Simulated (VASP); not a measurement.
Set up this calculation in VASP 6.6.1, as the native input.

| Property | Result |
| --- | --- |
| Task | single point |
| Functional | PBEsol |
| Potentials or basis | VASP PAW PBE potentials, release 64 (Mn_pv, Se) |
| Cutoff | 520 eV |
| k mesh | 14 × 14 × 14 |
| Occupations | gaussian, width 0.1 eV |
| Spin | collinear spin, ferromagnetic start |
| Starting moments | [4.38, 0.0] μB |
| Dipole correction | no |
| Further INCAR settings | ALGO = Normal; EDIFF = 1e-07; NBANDS = 20 |

The structure of MnSe lies in POSCAR:

```
MnSe
1.0
    0.0000000000      2.5135735452      2.5135735452
    2.5135735452      0.0000000000      2.5135735452
    2.5135735452      2.5135735452      0.0000000000
Mn Se
1 1
Direct
    0.0000000000      0.0000000000      0.0000000000
    0.5000000000      0.5000000000      0.5000000000
```

These files were run (other wordings do the same):

INCAR

```
SYSTEM = MnSe
PREC     = Accurate       ! precision mode
ENCUT    = 520            ! plane-wave cutoff, eV
EDIFF    = 1E-7           ! SCF threshold, eV
ISMEAR   = 0              ! smearing method
SIGMA    = 0.1            ! smearing width, eV
LREAL    = .FALSE.        ! projectors in reciprocal space
LASPH    = .TRUE.         ! aspherical terms in the spheres
NELM     = 150            ! most SCF steps
ALGO     = Normal         ! electronic algorithm
ISIF     = 2              ! what is computed and relaxed
LWAVE    = .FALSE.        ! write WAVECAR
LCHARG   = .FALSE.        ! write CHGCAR
ISPIN    = 2              ! spin polarisation
MAGMOM   = 4.38 0         ! initial moments
LORBIT   = 11             ! projections on sites
LMAXMIX  = 4              ! l up to which the mixer works
GGA      = PS             ! functional
NBANDS   = 20             ! bands
```

KPOINTS

```
Automatic mesh
0
G
  14 14 14
  0 0 0
```

Potentials or basis: VASP PAW PBE potentials, release 64 (Mn_pv, Se).

Run with:

```bash
$ cat potpaw_PBE.64/Mn_pv/POTCAR potpaw_PBE.64/Se/POTCAR > POTCAR
$ mpirun -np 1 vasp_std > vasp.out
```

It gave:

The pressure is 9.7 GPa, the net moment is 3.89 μB per cell and the site moments are Mn +3.62; Se +0.05 μB. The valence electrons inside the program's atomic spheres are Mn 11.60; Se 3.96.

Caveat: the cell stands under pressure; the PAW data sets were made with another functional, which shifts forces and pressure a little; a cell with one magnetic atom can't hold antiferromagnetic order, which such compounds often take.

It took 110 s on 1 thread of Intel(R) Xeon(R) Platinum 8124M CPU @ 3.00GHz (Skylake/Cascade Lake) (shared host), peak memory 0.24 GiB.
